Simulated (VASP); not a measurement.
Input of a VASP 6.6.1 run:

Contents of INCAR:

```
PREC = Accurate
ENCUT = 520
EDIFF = 1E-6
ISMEAR = -1
SIGMA = 0.15
LREAL = F
LASPH = T
NELM = 100
ALGO = Normal
ISIF = 2
LWAVE = F
LCHARG = F
NBANDS = 34
```

File KPOINTS:

```
Automatic mesh
0
Gamma
  5 5 5
```

Contents of POSCAR:

```
ZnGa3
1.0
    4.0708620000      0.0000000000      0.0000000000
    0.0000000000      4.0708620000      0.0000000000
    0.0000000000      0.0000000000      4.0708620000
Zn Ga
1 3
Direct
    0.0000000000      0.0000000000      0.0000000000
    0.0000000000      0.5000000000      0.5000000000
    0.5000000000      0.0000000000      0.5000000000
    0.5000000000      0.5000000000      0.0000000000
```

Potentials or basis: VASP PAW LDA potentials, release 64 (Zn, Ga_d).

Command:

```console
$ cat potpaw_LDA.64/Zn/POTCAR potpaw_LDA.64/Ga_d/POTCAR > POTCAR
$ mpirun -np 1 vasp_std > vasp.out
```

Q: Predict the pressure.

A: -2.4 GPa.

Q: Predict the band gap on the k mesh.

A: None (metal or under the smearing width).

Timing: the LDA single point behind this (4 atoms in its input) needed 18 s of wall time on one MPI rank of AMD EPYC 7R43 (Zen 3). The host was shared with other jobs.
